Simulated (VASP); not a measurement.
# Cr3Ni (Pm-3m) in VASP: further runs

Aim: see how the results for Cr3Ni move with the level of theory and the settings. Levels: PBEsol+D3(BJ), r2SCAN+D4, r2SCAN. Tasks: single point, relaxation of cell and atoms.

Everything below comes from runs of VASP 6.6.1. Logs are shortened: lines on timing, memory, paths and dates and some standing lists are left out, and cuts for length are marked.

## 1. The cell of the first run

The structure is cubic, space group Pm-3m (No. 221). The conventional cell has a = 3.498 Å, b = 3.498 Å, c = 3.498 Å, α = 90.00°, β = 90.00°, γ = 90.00°. Within 3.3 Å of Cr (site symmetry 4/mmm) lie 8 Cr at 2.47 Å and 4 Ni at 2.47 Å. Ni (site symmetry m-3m) has 12 Cr at 2.47 Å within 3.3 Å.

## 2. Single point, PBEsol+D3(BJ), collinear spin, ferromagnetic start

INCAR reads:

```
PREC     = Accurate       # precision mode
ENCUT    = 520            # plane-wave cutoff, eV
EDIFF    = 1E-6           # SCF threshold, eV
ISMEAR   = -1             # smearing method
SIGMA    = 0.05           # smearing width, eV
LREAL    = F              # projectors in reciprocal space
LASPH    = T              # aspherical terms in the spheres
NELM     = 150            # most SCF steps
ALGO     = Normal         # electronic algorithm
ISIF     = 2              # what is computed and relaxed
LWAVE    = F              # write WAVECAR
LCHARG   = F              # write CHGCAR
ISPIN    = 2              # spin polarisation
MAGMOM   = 3 3 3 1.5      # initial moments
LORBIT   = 11             # projections on sites
LMAXMIX  = 4              # l up to which the mixer works
GGA      = PS             # functional
IVDW     = 12             # dispersion correction
NBANDS   = 35             # bands
```

KPOINTS reads:

```
regular mesh
0
Gamma
  6 6 6
```

POSCAR reads:

```
Cr3Ni
1.0
    3.4977670875      0.0000000000      0.0000000000
    0.0000000000      3.4977670875      0.0000000000
    0.0000000000      0.0000000000      3.4977670875
Cr Ni
3 1
Direct
    0.0000000000      0.5000000000      0.5000000000
    0.5000000000      0.5000000000      0.0000000000
    0.5000000000      0.0000000000      0.5000000000
    0.0000000000      0.0000000000      0.0000000000
```

Potentials or basis: VASP PAW PBE potentials, release 64 (Cr_pv, Ni).

Command:

```sh
> cat potpaw_PBE.64/Cr_pv/POTCAR potpaw_PBE.64/Ni/POTCAR > POTCAR
> mpirun -np 1 vasp_std > vasp.out
```

OUTCAR:

```text
PREC = Accurate
   ENCUT = 520
   EDIFF = 1E-6
   ISMEAR = -1
   LREAL = F
   LASPH = T
   NELM = 150
   ISIF = 2
   ISPIN = 2
   LORBIT = 11
   GGA = PS
   IVDW = 12
 IVDW          = 12

 ion  position               nearest neighbor table
   1  0.000  0.500  0.500-   2 2.47   3 2.47   4 2.47   2 2.47   4 2.47   3 2.47   4 2.47   4 2.47
                             2 2.47   3 2.47   2 2.47   3 2.47
   2  0.500  0.500  0.000-   1 2.47   3 2.47   4 2.47   1 2.47   3 2.47   3 2.47   4 2.47   3 2.47
                             1 2.47   4 2.47   1 2.47   4 2.47
   3  0.500  0.000  0.500-   1 2.47   2 2.47   4 2.47   2 2.47   4 2.47   1 2.47   2 2.47   2 2.47
                             1 2.47   4 2.47   4 2.47   1 2.47
   4  0.000  0.000  0.000-   1 2.47   2 2.47   3 2.47   1 2.47   3 2.47   1 2.47   2 2.47   1 2.47
                             2 2.47   3 2.47   3 2.47   2 2.47

  LATTYP: Found a simple cubic cell.
 ALAT       =     3.4977670875

  Lattice vectors:

 A1 = (   3.4977670875,   0.0000000000,   0.0000000000)
 A2 = (   0.0000000000,   3.4977670875,   0.0000000000)
 A3 = (   0.0000000000,   0.0000000000,   3.4977670875)

Analysis of symmetry for initial positions (statically):
=====================================================================
 Subroutine PRICEL returns:
 Original cell was already a primitive cell.

 Routine SETGRP: Setting up the symmetry group for a
 simple cubic supercell.

 Subroutine GETGRP returns: Found 48 space group operations
 (whereof 48 operations were pure point group operations)
 out of a pool of 48 trial point group operations.

The static configuration has the point symmetry O_h .

Analysis of symmetry for dynamics (positions and initial velocities):
=====================================================================
 Subroutine PRICEL returns:
 Original cell was already a primitive cell.

 Routine SETGRP: Setting up the symmetry group for a
 simple cubic supercell.

 Subroutine GETGRP returns: Found 48 space group operations
 (whereof 48 operations were pure point group operations)
 out of a pool of 48 trial point group operations.

The dynamic configuration has the point symmetry O_h .

Analysis of structural, dynamic, and magnetic symmetry:
=====================================================================
 Subroutine PRICEL returns:
 Original cell was already a primitive cell.

 Routine SETGRP: Setting up the symmetry group for a
 simple cubic supercell.

 Subroutine GETGRP returns: Found 48 space group operations
 (whereof 48 operations were pure point group operations)
 out of a pool of 48 trial point group operations.

The overall configuration has the point symmetry O_h .

 Subroutine INISYM returns: Found 48 space group operations
 (whereof 48 operations are pure point group operations),
 and found     1 'primitive' translations

----------------------------------------------------------------------------------------

                                     Primitive cell

  volume of cell :      42.7930

  direct lattice vectors                    reciprocal lattice vectors
     3.497767088  0.000000000  0.000000000     0.285896681  0.000000000  0.000000000
     0.000000000  3.497767088  0.000000000     0.000000000  0.285896681  0.000000000
     0.000000000  0.000000000  3.497767088     0.000000000  0.000000000  0.285896681

  length of vectors
     3.497767088  3.497767088  3.497767088     0.285896681  0.285896681  0.285896681

  position of ions in fractional coordinates (direct lattice)
     0.000000000  0.500000000  0.500000000
     0.500000000  0.500000000  0.000000000
     0.500000000  0.000000000  0.500000000
     0.000000000  0.000000000  0.000000000

  ion indices of the primitive-cell ions
   primitive index   ion index
                 1           1
                 2           2
                 3           3
                 4           4

----------------------------------------------------------------------------------------

 KPOINTS: regular mesh

Automatic generation of k-mesh.
 Grid dimensions read from file:
 generate k-points for:    6    6    6

 Generating k-lattice:

  Cartesian coordinates                     Fractional coordinates (reciprocal lattice)
     0.047649447  0.000000000  0.000000000     0.166666667  0.000000000  0.000000000
     0.000000000  0.047649447  0.000000000     0.000000000  0.166666667  0.000000000
     0.000000000  0.000000000  0.047649447     0.000000000  0.000000000  0.166666667

  Length of vectors
     0.047649447  0.047649447  0.047649447

  Shift w.r.t. Gamma in fractional coordinates (k-lattice)
     0.000000000  0.000000000  0.000000000

 Subroutine IBZKPT returns following result:
 ===========================================

 Found     20 irreducible k-points:

 Following reciprocal coordinates:
            Coordinates               Weight
  0.000000  0.000000  0.000000      1.000000
  0.166667  0.000000  0.000000      6.000000
  0.333333  0.000000  0.000000      6.000000
  0.500000  0.000000  0.000000      3.000000
  0.166667  0.166667  0.000000     12.000000
  0.333333  0.166667  0.000000     24.000000
[... 12 lines left out ...]
  0.500000  0.500000  0.333333      6.000000
  0.500000  0.500000  0.500000      1.000000
   k-points           NKPTS =     20   k-points in BZ     NKDIM =     20   number of bands    NBANDS=     35
   number of dos      NEDOS =    301   number of ions     NIONS =      4
   total plane-waves  NPLWV =  21952
   dimension x,y,z NGX =    28 NGY =   28 NGZ =   28
   dimension x,y,z NGXF=    56 NGYF=   56 NGZF=   56
   ions per type =               3   1
   NGX,Y,Z   is equivalent  to a cutoff of  13.31, 13.31, 13.31 a.u.
   NGXF,Y,Z  is equivalent  to a cutoff of  26.62, 26.62, 26.62 a.u.
 SYSTEM =  unknown system
   PREC   = accura    normal or accurate (medium, high low for compatibility)
   ISTART =      0    job   : 0-new  1-cont  2-samecut
   ICHARG =      2    charge: 1-file 2-atom 10-const
   ISPIN  =      2    spin polarized calculation?
   LNONCOLLINEAR =      F non collinear calculations
   LSORBIT =      F    spin-orbit coupling
   LASPH  =      T    aspherical Exc in radial PAW
   ENCUT  =  520.0 eV  38.22 Ry    6.18 a.u.   6.50  6.50  6.50*2*pi/ulx,y,z
   NELM   =    150;   NELMIN=  2; NELMDL= -5     # of ELM steps
   EDIFF  = 0.1E-05   stopping-criterion for ELM
   LREAL  =      F    real-space projection
   EDIFFG = 0.1E-04   stopping-criterion for IOM
   NSW    =      0    number of steps for IOM
   IBRION =     -1    ionic relax: 0-MD 1-quasi-New 2-CG
   NFREE  =      0    steps in history (QN), initial steepest desc. (CG)
   ISIF   =      2    stress and relaxation
   ISYM   =      2    0-nonsym 1-usesym 2-fastsym
   POTIM  = 0.5000    time-step for ionic-motion
   TEBEG  =    0.0;   TEEND  =   0.0 temperature during run
   PSTRESS=    0.0 pullay stress
   NELECT =      46.0000    total number of electrons
   NUPDOWN=      -1.0000    fix difference up-down
   EMIN   =  10.00;   EMAX   =-10.00  energy-range for DOS
   EFERMI =   0.00;   METHOD = LEGACY
   ISMEAR =    -1;   SIGMA  =   0.05  broadening in eV -4-tet -1-fermi 0-gaus
   EFERMI_NEDOS =   21; number of points for ismear=-14 and -15
   IALGO  =     38    algorithm
   IMIX   =      4    mixing-type and parameters
     AMIX     =   0.40;   BMIX     =  1.00
     AMIX_MAG =   1.60;   BMIX_MAG =  1.00
  volume/ion in A,a.u.               =      10.70        72.20
  Fermi-wavevector in a.u.,A,eV,Ry     =   1.677013  3.169096 38.264674  2.812374
  Thomas-Fermi vector in A             =   2.761355
   LORBIT       =     11    0 simple, 1 ext, 2 COOP (PROOUT), +10 PAW based schemes
   GGA     = PS    functional components
   LHFCALC =     F    Hartree Fock is set to
   AEXX    =    0.0000 exact exchange contribution
   IVDW    =    12    specifies the selected vdW correction
   LEPSILON=     F    determine dielectric tensor
   LRPA    =     F    only Hartree local field effects (RPA)
 spin polarized calculation
  energy-cutoff  :      520.00
  volume of cell :       42.79
 maximum number of plane-waves:      1189
 NGX is ok and might be reduce to    28
   NGX = 13   NGY = 13   NGZ = 13

 number of electron      45.9999988 magnetization       0.0345261

 number of electron      45.9999988 magnetization      -0.0008008

 Free energy of the ion-electron system (eV)
  ---------------------------------------------------
  ext. energy  EPLUGINS =         0.00000000
  ---------------------------------------------------
  free energy    TOTEN  =       -36.30225024 eV

  energy without entropy =      -36.25845641  energy(sigma->0) =      -36.28035332

 E-fermi :  11.1211     XC(G=0): -14.1066

 val. band max:       11.1184519033   @ k =   0.3333   0.3333   0.1667
 cond. band min:      11.1363988075   @ k =   0.5000   0.1667   0.0000
 fundamental gap:      0.0179469042
 Fermi energy:        11.1210535704

 spin component 1

 k-point     1 :       0.0000    0.0000    0.0000
  band No.  band energies     occupation
      1     -31.8804      1.00000
      2     -31.8804      1.00000
      3     -31.8804      1.00000
      4     -31.4065      1.00000
      5     -31.4065      1.00000
      6     -31.4065      1.00000
[... 749 lines left out ...]
     34      18.6562      0.00000
     35      18.6562      0.00000
 Fermi energy:        11.1210535704

 spin component 2

 k-point     1 :       0.0000    0.0000    0.0000
  band No.  band energies     occupation
      1     -31.8807      1.00000
      2     -31.8807      1.00000
      3     -31.8807      1.00000
      4     -31.4068      1.00000
      5     -31.4068      1.00000
      6     -31.4068      1.00000
[... 749 lines left out ...]
     34      18.6559      0.00000
     35      18.6559      0.00000

------------------------ aborting loop because EDIFF is reached ----------------------------------------

 Edisp (eV)   -1.90766

 E8    (eV) :    -1.2693

  FORCE on cell =-STRESS in cart. coord.  units (eV):
  Direction    XX          YY          ZZ          XY          YZ          ZX
  --------------------------------------------------------------------------------------
  -------------------------------------------------------------------------------------
  Total      -0.15482    -0.15482    -0.15482    -0.00000     0.00000    -0.00000
  in kB      -5.79651    -5.79651    -5.79651    -0.00000     0.00000    -0.00000
  external pressure =       -5.80 kB  Pullay stress =        0.00 kB

 VOLUME and BASIS-vectors are now :
 -----------------------------------------------------------------------------
  energy-cutoff  :      520.00
  volume of cell :       42.79
      direct lattice vectors                 reciprocal lattice vectors
     3.497767088  0.000000000  0.000000000     0.285896681  0.000000000  0.000000000
     0.000000000  3.497767088  0.000000000     0.000000000  0.285896681  0.000000000
     0.000000000  0.000000000  3.497767088     0.000000000  0.000000000  0.285896681

 POSITION                                       TOTAL-FORCE (eV/Angst)
 -----------------------------------------------------------------------------------
      0.00000      1.74888      1.74888         0.000000      0.000000      0.000000
      1.74888      1.74888      0.00000         0.000000      0.000000      0.000000
      1.74888      0.00000      1.74888         0.000000      0.000000      0.000000
      0.00000      0.00000      0.00000         0.000000      0.000000      0.000000
 -----------------------------------------------------------------------------------
    total drift:                                0.000000      0.000000      0.000000

  FREE ENERGIE OF THE ION-ELECTRON SYSTEM (eV)
  ---------------------------------------------------
  free  energy   TOTEN  =       -38.2099137443 eV

  energy  without entropy=      -38.1661199158  energy(sigma->0) =      -38.18801683

 total charge

# of ion       s       p       d       tot
------------------------------------------
    1        0.442   6.403   4.286  11.131
    2        0.442   6.403   4.286  11.131
    3        0.442   6.403   4.286  11.131
    4        0.616   0.724   8.326   9.666
--------------------------------------------------
tot          1.942  19.934  21.183  43.059

 magnetization (x)

# of ion       s       p       d       tot
------------------------------------------
    1       -0.000  -0.000  -0.000  -0.000
    2       -0.000  -0.000  -0.000  -0.000
    3       -0.000  -0.000  -0.000  -0.000
    4        0.000   0.000  -0.000  -0.000
--------------------------------------------------
tot         -0.000  -0.000  -0.001  -0.001
```

Wall time 38 s (1 thread of Intel Xeon 6975P-C (Granite Rapids), shared host); peak memory 0.2 GiB.

What came out:

* Free energy: -38.2099 eV
* Pressure: -0.6 GPa
* Band gap on the k mesh: zero (filled and empty bands overlap)
* Net moment: 0.00 μB per cell
* Valence electrons inside the program's atomic spheres: Cr 11.13; Ni 9.67
* Dispersion energy per atom: -0.477 eV

Caveat: the moments typed at the start vanished in this run; the PAW data sets were made with another functional, which shifts forces and pressure a little.

(Continued in part 2 of 2.)

The gap in the log of VASP goes by the Fermi energy; the results here count the filled bands.